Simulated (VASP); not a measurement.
Cs3ScCl6, 10 atoms in the cell. The typed cell holds 10 atoms: a = 7.800 Å, b = 7.985 Å, c = 7.942 Å, α = 60.25°, β = 59.91°, γ = 57.95°.  The cell isn't the ideal one: cell strained at random at fixed volume.

| Property | Result |
| --- | --- |
| Program | VASP 6.6.1 |
| Task | electron localisation function |
| Functional | PW91 |
| Dispersion | D4 |
| Potentials or basis | VASP PAW PBE potentials, release 64 (Cs_sv, Sc_sv, Cl) |
| Cutoff | 520 eV |
| k mesh | 4 × 4 × 4 |
| Occupations | gaussian, width 0.01 eV |
| Spin | no spin polarisation |
| Further INCAR settings | ALGO = Fast; EDIFF = 1e-06 |

Potentials or basis: VASP PAW PBE potentials, release 64 (Cs_sv, Sc_sv, Cl).

Command:

```sh
$ cat potpaw_PBE.64/Cs_sv/POTCAR potpaw_PBE.64/Sc_sv/POTCAR potpaw_PBE.64/Cl/POTCAR > POTCAR
$ mpirun -np 1 vasp_std > vasp.out
```

Hardware: 1 thread of AMD EPYC 9R45 96-Core Processor (Zen 5) (shared host).

Task: Estimate the wall time of this run.

Result: Run time: 13 min on 1 thread of AMD EPYC 9R45 96-Core Processor (Zen 5), with other jobs on the host, peak memory 0.79 GiB. Counts: scf iterations 18, k points 36.
